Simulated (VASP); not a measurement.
# Te2Au (Calaverite): the relaxed cell at several levels, part 2 of 3

Which functional gives the lattice of Te2Au (Calaverite) as experiment finds it, and is a dearer one worth its cost? LASPH is on for some levels and off for others; the table marks which. The start is a cell from a database of measured crystal structures.

VASP 6.6.1, plane waves and PAW; the level of theory is named at each step.

Still holding for the runs below: This run has no spin polarisation. Its electron count is odd, so without a moment it is a metal by construction. The k-mesh is coarse for a metal.

So far. Step 2 (Relaxation with PBEsol): It ends with a largest force of 0.006 eV/Å and a pressure of -0.03 GPa. The volume lies -5.3 % from that of the database's start, which holds the thermal and zero-point expansion of its experiment. The conventional cell has a = 7.193, b = 4.144 and c = 5.106 Å.

### Step 3. Relaxation with LDA

This step: LDA; plane waves and PAW (Te, Au) (VASP 6.6.1).

LDA, the lowest rung, knows the local density alone.

The input, INCAR:

```
SYSTEM = Te2Au
PREC = Accurate
ENCUT = 520
EDIFF = 1E-06
NELM = 100
ISMEAR = -1
SIGMA = 0.05
LREAL = .FALSE.
ALGO = Normal
GGA = CA
NBANDS = 17
LORBIT = 11
LWAVE = .FALSE.
LCHARG = .FALSE.
KPAR = 2
IBRION = 2
NSW = 60
ISIF = 3
EDIFFG = -0.01
```

The input, POSCAR:

```
Te2Au
1.0
    3.5945000000     -2.2035000000      0.0000000000
    3.5945000000      2.2035000000      0.0000000000
   -0.0035388293      0.0000000000      5.0689987647
Te Au
2 1
Direct
    0.3116000000      0.3116000000      0.2878000000
    0.6884000000      0.6884000000      0.7122000000
    0.0000000000      0.0000000000      0.0000000000
```

The input, KPOINTS:

```
Automatic mesh
0
Gamma
7 7 5
0 0 0
```

Potentials, in the order of the species: Te and Au (PBE family, release 64).

Command:

```
$ mpirun -np 2 vasp_std
```

The log of the run:

```text
[banner, memory and clock lines left out]
running    2 mpi-ranks, on    1 nodes
 distrk:  each k-point on    1 cores,    2 groups
 distr:  one band on    1 cores,    1 groups

 POSCAR found type information on POSCAR TeAu
 POSCAR found :  2 types and       3 ions
 [... a notice as in an earlier step ...]

 LDA part: xc-table for (Slater(with rela. corr.)+CA(PZ))
 , standard interpolation
 POSCAR, INCAR and KPOINTS ok, starting setup
 FFT: planning ... GRIDC
 FFT: planning ... GRID_SOFT
 FFT: planning ... GRID
 WAVECAR not read
 entering main loop
       N       E                     dE             d eps       ncg     rms          rms(c)
DAV:   1     0.107338387590E+03    0.10734E+03   -0.95416E+03  2464   0.112E+03
DAV:   2    -0.869497625949E+01   -0.11603E+03   -0.11321E+03  3157   0.204E+02
DAV:   3    -0.130491009027E+02   -0.43541E+01   -0.43241E+01  2767   0.408E+01
DAV:   4    -0.131070956413E+02   -0.57995E-01   -0.57976E-01  3428   0.507E+00
DAV:   5    -0.131079852073E+02   -0.88957E-03   -0.88955E-03  3008   0.503E-01    0.130E+01
DAV:   6    -0.124188486087E+02    0.68914E+00   -0.53692E+00  2518   0.220E+01    0.960E+00
DAV:   7    -0.123304207133E+02    0.88428E-01   -0.46696E-01  2514   0.714E+00    0.422E+00
DAV:   8    -0.123207201850E+02    0.97005E-02   -0.63611E-02  2645   0.162E+00    0.115E+00
DAV:   9    -0.123173424431E+02    0.33777E-02   -0.13721E-02  2619   0.117E+00    0.489E-01
DAV:  10    -0.123172818647E+02    0.60578E-04   -0.97636E-04  2810   0.215E-01    0.157E-01
DAV:  11    -0.123171986872E+02    0.83178E-04   -0.19861E-04  2755   0.134E-01    0.426E-02
DAV:  12    -0.123171951557E+02    0.35314E-05   -0.68990E-05  2791   0.652E-02    0.312E-02
DAV:  13    -0.123171946693E+02    0.48641E-06   -0.28403E-06  2480   0.136E-02
   1 F= -.12317195E+02 E0= -.12311018E+02  d E =-.123172E+02
 curvature:   0.00 expect dE= 0.000E+00 dE for cont linesearch  0.000E+00
 trial: gam= 0.00000 g(F)=  0.947E-03 g(S)=  0.195E+00 ort = 0.000E+00 (trialstep = 0.100E+01)
 search vector abs. value=  0.196E+00
 bond charge predicted
       N       E                     dE             d eps       ncg     rms          rms(c)
DAV:   1    -0.140371315043E+02   -0.17199E+01   -0.29361E+01  2491   0.461E+01    0.842E+00
DAV:   2    -0.125851251803E+02    0.14520E+01   -0.81957E+00  2515   0.276E+01    0.382E+00
DAV:   3    -0.124200213911E+02    0.16510E+00   -0.42672E-01  2551   0.661E+00    0.161E+00
DAV:   4    -0.123808162922E+02    0.39205E-01   -0.13454E-01  2707   0.198E+00    0.597E-01
DAV:   5    -0.123750801657E+02    0.57361E-02   -0.19807E-02  2881   0.103E+00    0.845E-01
DAV:   6    -0.123755520928E+02   -0.47193E-03   -0.30691E-03  2780   0.378E-01    0.516E-01
DAV:   7    -0.123752125804E+02    0.33951E-03   -0.71786E-04  2515   0.270E-01    0.230E-01
DAV:   8    -0.123752005504E+02    0.12030E-04   -0.21319E-04  2806   0.107E-01    0.367E-02
DAV:   9    -0.123752003165E+02    0.23395E-06   -0.12181E-05  2862   0.245E-02    0.240E-02
DAV:  10    -0.123752002482E+02    0.68251E-07   -0.14162E-06  1582   0.104E-02
   2 F= -.12375200E+02 E0= -.12369370E+02  d E =-.580056E-01
[... from here on, the cycles between the ionic steps are left out ...]
   3 F= -.12390132E+02 E0= -.12384051E+02  d E =-.729372E-01
   4 F= -.12416028E+02 E0= -.12410620E+02  d E =-.258957E-01
   5 F= -.12416447E+02 E0= -.12411163E+02  d E =-.263152E-01
   6 F= -.12432377E+02 E0= -.12427827E+02  d E =-.159304E-01
   7 F= -.12440507E+02 E0= -.12436302E+02  d E =-.240601E-01
   8 F= -.12445458E+02 E0= -.12441771E+02  d E =-.495108E-02
   9 F= -.12446842E+02 E0= -.12443052E+02  d E =-.633524E-02
  10 F= -.12448514E+02 E0= -.12444672E+02  d E =-.167146E-02
  11 F= -.12450075E+02 E0= -.12446009E+02  d E =-.323246E-02
  12 F= -.12451133E+02 E0= -.12446497E+02  d E =-.105782E-02
  13 F= -.12451184E+02 E0= -.12446349E+02  d E =-.110926E-02
  14 F= -.12451626E+02 E0= -.12446617E+02  d E =-.441477E-03
  15 F= -.12451894E+02 E0= -.12446601E+02  d E =-.710327E-03
  16 F= -.12451932E+02 E0= -.12446628E+02  d E =-.377739E-04
  17 F= -.12451938E+02 E0= -.12446626E+02  d E =-.435012E-04
 curvature:  -1.36 expect dE=-0.580E-04 dE for cont linesearch -0.857E-09
 trial: gam= 1.12969 g(F)=  0.138E-04 g(S)=  0.288E-04 ort = 0.171E-06 (trialstep = 0.733E+00)
 search vector abs. value=  0.103E-03
 bond charge predicted
       N       E                     dE             d eps       ncg     rms          rms(c)
DAV:   1    -0.124519731495E+02   -0.34479E-04   -0.14742E-03  2505   0.236E-01    0.280E-02
DAV:   2    -0.124519630709E+02    0.10079E-04   -0.90100E-05  2814   0.903E-02    0.160E-02
DAV:   3    -0.124519619813E+02    0.10896E-05   -0.41201E-06  2769   0.175E-02    0.103E-02
DAV:   4    -0.124519614709E+02    0.51037E-06   -0.93561E-07  1299   0.542E-03
  18 F= -.12451961E+02 E0= -.12446585E+02  d E =-.235470E-04
 trial-energy change:   -0.000024  1 .order   -0.000024   -0.000031   -0.000017
 step:   1.6378(harm=  1.6378)  dis= 0.00231  next Energy=   -12.451973 (dE=-0.350E-04)
 reached required accuracy - stopping structural energy minimisation
```

Run time: 2.9 min. Hardware: 2 MPI ranks of Intel Xeon 6975P-C (Granite Rapids), shared host; peak memory 0.49 GiB; 5.7 min of CPU time.

From OUTCAR (step 3):

```text
The static configuration has the point symmetry C_2h.

 Found     72 irreducible k-points:

   NELECT =      23.0000    total number of electrons

 E-fermi :   7.9923

 k-point     1 :       0.0000    0.0000    0.0000
  band No.  band energies     occupation
    ...
      8       4.2043      2.00000
      9       7.3871      1.99999
     10       7.5445      1.99974
     11       7.7740      1.97495
     12       7.8351      1.91738
     13       9.0879      0.00000
     14      11.0706      0.00000
     15      11.1618      0.00000
     16      13.6692      0.00000
     17      14.0915      0.00000

 k-point     2 :       0.1429   -0.0000    0.0000
  band No.  band energies     occupation
    ...
      7       3.2336      2.00000
      8       4.0858      2.00000
      9       5.7540      2.00000
     10       6.4312      2.00000
     11       7.2584      2.00000
     12       8.7943      0.00000
     13       9.8351      0.00000
     14      11.5752      0.00000
     15      11.9983      0.00000
     16      13.3833      0.00000
    ...

  Total        0.0188400     -0.0142293     -0.0039609      0.0000000      0.0000000      0.0145226
  in kB        0.4028997     -0.3042976     -0.0847055      0.0000000      0.0000000      0.3105703
  external PRESSURE =       0.0046322 kB  Pullay stress =       0.0000000 kB

  energy-cutoff  :      520.00
  volume of cell :       74.92
      direct lattice vectors                 reciprocal lattice vectors
     3.573784415 -2.060948819 -0.010629895     0.139909318 -0.242606704  0.000539864
     3.573784415  2.060948819 -0.010629895     0.139909318  0.242606704  0.000539864
    -0.019625088  0.000000000  5.085970148     0.000584833  0.000000000  0.196621578

 POSITION                                       TOTAL-FORCE (eV/Angst)
 -----------------------------------------------------------------------------------
      2.33223      0.00000      1.46486         0.007403      0.000000      0.000530
      4.79572      0.00000      3.59986        -0.007403      0.000000     -0.000530
      0.00000      0.00000      0.00000         0.000000      0.000000      0.000000
 -----------------------------------------------------------------------------------
    total drift:                               -0.000000     -0.000000      0.000000

  FREE ENERGIE OF THE ION-ELECTRON SYSTEM (eV)
  ---------------------------------------------------
  free  energy   TOTEN  =       -12.4519614709 eV

  energy  without entropy=      -12.4412075811  energy(sigma->0) =      -12.44658453

 total charge
# of ion       s       p       d       tot
------------------------------------------
    1        1.426   1.823   0.063   3.312
    2        1.426   1.823   0.063   3.312
    3        0.621   0.419   8.675   9.715
--------------------------------------------------
tot          3.473   4.064   8.802  16.340

[... 8 parts as in an earlier step ...]

[... 5 further parts left out ...]
```

CONTCAR:

```
Te2Au
   1.00000000000000
     3.5737844145530580   -2.0609488192986514   -0.0106298953001532
     3.5737844145530580    2.0609488192986514   -0.0106298953001532
    -0.0196250877125480    0.0000000000000000    5.0859701477423966
  Te              Au
     2     1
Direct
     0.3270909636656943    0.3270909636656943    0.2893860758334902
     0.6729090363343057    0.6729090363343057    0.7106139241665098
     0.0000000000000000    0.0000000000000000    0.0000000000000000
```

The PAW data sets were made with PBE, though LDA sets exist; this is a small mismatch.

Step by step:

```csv
step,energy less that of the first step (eV),largest force (eV/Å),pressure (GPa),volume (Å³)
1,0.0000,0.0990,-3.62,80.30
2,-0.0580,0.5121,3.31,73.45
3,-0.0729,0.3842,0.86,75.44
4,-0.0988,0.2612,0.33,75.23
5,-0.0993,0.2506,0.29,75.20
6,-0.1152,0.1779,-0.37,75.61
7,-0.1233,0.0844,-1.13,76.14
8,-0.1283,0.1328,0.69,74.60
9,-0.1296,0.1036,0.10,75.08
10,-0.1313,0.0811,0.04,75.06
11,-0.1329,0.0558,-0.07,75.01
12,-0.1339,0.0559,0.00,74.87
13,-0.1340,0.0575,0.04,74.83
14,-0.1344,0.0330,0.02,74.87
15,-0.1347,0.0160,-0.01,74.94
16,-0.1347,0.0133,0.01,74.91
17,-0.1347,0.0119,0.03,74.90
18,-0.1348,0.0074,0.00,74.92
```

```csv
cell as run,before,after,change
a (Å),4.216,4.125,-2.2 %
b (Å),4.216,4.125,-2.2 %
c (Å),5.069,5.086,+0.3 %
α (°),90.03,90.34,+0.3 %
β (°),90.03,90.34,+0.3 %
γ (°),63.02,59.94,-4.9 %
volume (Å³/atom),26.77,24.97,-6.7 %
```

The atoms that moved most (Å, as changes of fractional coordinates times the final cell):

```csv
atom,dx,dy,dz,length
Te2,-0.111,0.000,-0.008,0.111
Te1,0.111,0.000,0.008,0.111
```

The relaxed structure:

```xyz
3
Lattice="3.5738 -2.0609 -0.0106 3.5738 2.0609 -0.0106 -0.0196 0.0000 5.0860" Properties=species:S:1:pos:R:3 pbc="T T T"
Te    2.3322    0.0000    1.4649
Te    4.7957    0.0000    3.5999
Au    0.0000    0.0000    0.0000
```

Numbers from this step:

```
free energy (TOTEN)             : -12.45 eV
energy at zero smearing         : -12.45 eV
Fermi energy                    : 7.992 eV
pressure                        : 4.63e-4 GPa
SCF cycles over all ionic steps : 119
```

It ends at 24.97 Å³/atom, -6.7 % from the start, with 0.00 GPa left. The conventional cell has a = 7.148, b = 4.122 and c = 5.086 Å.

### Step 4. Relaxation with PBE

This step: PBE; plane waves and PAW (Te, Au) (VASP 6.6.1).

PBE, the usual starting point, adds the gradient of the density.

INCAR: that of step 3 with these lines changed.

```diff
@@ -9,3 +9,3 @@
 ALGO = Normal
-GGA = CA
+GGA = PE
 NBANDS = 17
```

POSCAR is that of step 3.

KPOINTS is that of step 3.

Command:

```
$ mpirun -np 2 vasp_std
```

The log of the run:

```text
[banner, memory and clock lines left out]
running    2 mpi-ranks, on    1 nodes
[...]
LDA part: xc-table for (Slater+PW92), standard interpolation
 POSCAR, INCAR and KPOINTS ok, starting setup
[...]
entering main loop
       N       E                     dE             d eps       ncg     rms          rms(c)
DAV:   1     0.110007304620E+03    0.11001E+03   -0.95553E+03  2464   0.112E+03
DAV:   2    -0.586870846255E+01   -0.11588E+03   -0.11305E+03  3149   0.205E+02
DAV:   3    -0.101806658739E+02   -0.43120E+01   -0.42822E+01  2768   0.407E+01
DAV:   4    -0.102392116003E+02   -0.58546E-01   -0.58523E-01  3454   0.508E+00
[...]
DAV:  11    -0.969231818976E+01    0.83085E-05   -0.66347E-05  2976   0.686E-02    0.324E-02
DAV:  12    -0.969231865349E+01   -0.46374E-06   -0.20055E-05  2907   0.393E-02    0.219E-02
DAV:  13    -0.969231832555E+01    0.32794E-06   -0.16201E-06  2054   0.100E-02
   1 F= -.96923183E+01 E0= -.96861865E+01  d E =-.969232E+01
[...]
3 F= -.97178320E+01 E0= -.97112051E+01  d E =-.255137E-01
   4 F= -.97279941E+01 E0= -.97215403E+01  d E =-.101621E-01
   5 F= -.97310742E+01 E0= -.97250640E+01  d E =-.132422E-01
   6 F= -.97386654E+01 E0= -.97335125E+01  d E =-.759122E-02
   7 F= -.97411243E+01 E0= -.97366528E+01  d E =-.100501E-01
   8 F= -.97424269E+01 E0= -.97383068E+01  d E =-.130260E-02
   9 F= -.97425059E+01 E0= -.97383355E+01  d E =-.138162E-02
  10 F= -.97432426E+01 E0= -.97390931E+01  d E =-.736675E-03
  11 F= -.97433855E+01 E0= -.97392487E+01  d E =-.879574E-03
  12 F= -.97438378E+01 E0= -.97397335E+01  d E =-.452298E-03
  13 F= -.97444217E+01 E0= -.97403677E+01  d E =-.103615E-02
  14 F= -.97441219E+01 E0= -.97400754E+01  d E =-.736373E-03
  15 F= -.97445431E+01 E0= -.97405082E+01  d E =-.115753E-02
  16 F= -.97448137E+01 E0= -.97407566E+01  d E =-.270641E-03
  17 F= -.97451407E+01 E0= -.97409771E+01  d E =-.597631E-03
  18 F= -.97453630E+01 E0= -.97412273E+01  d E =-.222317E-03
  19 F= -.97454060E+01 E0= -.97412862E+01  d E =-.265321E-03
  20 F= -.97454459E+01 E0= -.97413237E+01  d E =-.398913E-04
 trial-energy change:   -0.000040  1 .order   -0.000046   -0.000101    0.000008
 step:   0.7758(harm=  0.8051)  dis= 0.00093  next Energy=    -9.745446 (dE=-0.403E-04)
 reached required accuracy - stopping structural energy minimisation
```

It took 4.1 min on 2 MPI ranks; peak memory 0.58 GiB; 8.2 min of CPU time.

From OUTCAR (step 4):

```text
  Total       -0.0001078     -0.0009344     -0.0197904      0.0000000      0.0000000      0.0041390
  in kB       -0.0021534     -0.0186671     -0.3953587      0.0000000      0.0000000      0.0826866
  external PRESSURE =      -0.1387264 kB  Pullay stress =       0.0000000 kB

 POSITION                                       TOTAL-FORCE (eV/Angst)
 -----------------------------------------------------------------------------------
      2.34271      0.00000      1.49571         0.004999      0.000000      0.004856
      4.96155      0.00000      3.66807        -0.004999      0.000000     -0.004856
      0.00000     -0.00000      0.00000        -0.000000      0.000000      0.000000
 -----------------------------------------------------------------------------------
    total drift:                                0.000000     -0.000000      0.000000

  FREE ENERGIE OF THE ION-ELECTRON SYSTEM (eV)
  ---------------------------------------------------
  free  energy   TOTEN  =        -9.7454458938 eV

  energy  without entropy=       -9.7372014426  energy(sigma->0) =       -9.74132367

[... 2 parts as in an earlier step ...]

[... 2 further parts left out ...]
[key lines of the parts left out:]
E-fermi :   7.3244
```

Step by step:

```csv
step,energy less that of the first step (eV),largest force (eV/Å),pressure (GPa),volume (Å³)
1,0.0000,0.2798,1.41,80.30
2,-0.0193,0.0937,-1.68,83.02
3,-0.0255,0.0200,-0.73,82.06
4,-0.0357,0.0676,-0.14,81.12
5,-0.0388,0.1030,0.43,80.32
6,-0.0463,0.0832,0.13,80.55
7,-0.0488,0.0520,-0.15,80.75
8,-0.0501,0.0795,0.17,80.40
9,-0.0502,0.0736,0.11,80.46
10,-0.0509,0.0501,-0.09,80.63
11,-0.0511,0.0370,-0.27,80.77
12,-0.0515,0.0372,-0.21,80.64
13,-0.0521,0.0423,-0.08,80.37
14,-0.0518,0.0670,0.22,79.83
15,-0.0522,0.0487,0.05,80.18
16,-0.0525,0.0435,0.00,80.19
17,-0.0528,0.0269,-0.05,80.21
18,-0.0530,0.0102,0.03,80.13
19,-0.0531,0.0095,0.08,80.08
20,-0.0531,0.0070,-0.01,80.20
```

```csv
cell as run,before,after,change
a (Å),4.216,4.227,+0.3 %
b (Å),4.216,4.227,+0.3 %
c (Å),5.069,5.201,+2.6 %
α (°),90.03,90.54,+0.6 %
β (°),90.03,90.54,+0.6 %
γ (°),63.02,59.66,-5.3 %
volume (Å³/atom),26.77,26.73,-0.1 %
```

The atoms that moved most (Å, as changes of fractional coordinates times the final cell):

```csv
atom,dx,dy,dz,length
Te2,-0.066,0.000,-0.010,0.067
Te1,0.066,0.000,0.010,0.067
```

Final coordinates:

```xyz
3
Lattice="3.6670 -2.1025 -0.0187 3.6670 2.1025 -0.0187 -0.0297 0.0000 5.2013" Properties=species:S:1:pos:R:3 pbc="T T T"
Te    2.3427    0.0000    1.4957
Te    4.9616    0.0000    3.6681
Au    0.0000    0.0000    0.0000
```

It ends at 26.73 Å³/atom, -0.1 % from the start, with -0.01 GPa left. The conventional cell has a = 7.334, b = 4.205 and c = 5.201 Å.

(Continued in part 3 of 3.)

[Lines on the potential files, build, host, timing and source positions are cut from VASP's logs without a mark.]

[Logs are printed without paths, hosts, clocks, repeated set-up lines and the standing remarks that a program may print on its own settings, such as how far it seeks lower states.]

[Hosts, paths, dates, database ids (printed as entryN), source tags and the programs' standing remarks are cut or masked in the printed files.]

[A measured line is paired with the nearest computed mode of its activity, which favours agreement.]

[In band tables of VASP the shares of atoms and orbitals are scaled to a sum of 1 inside the atoms' spheres.]
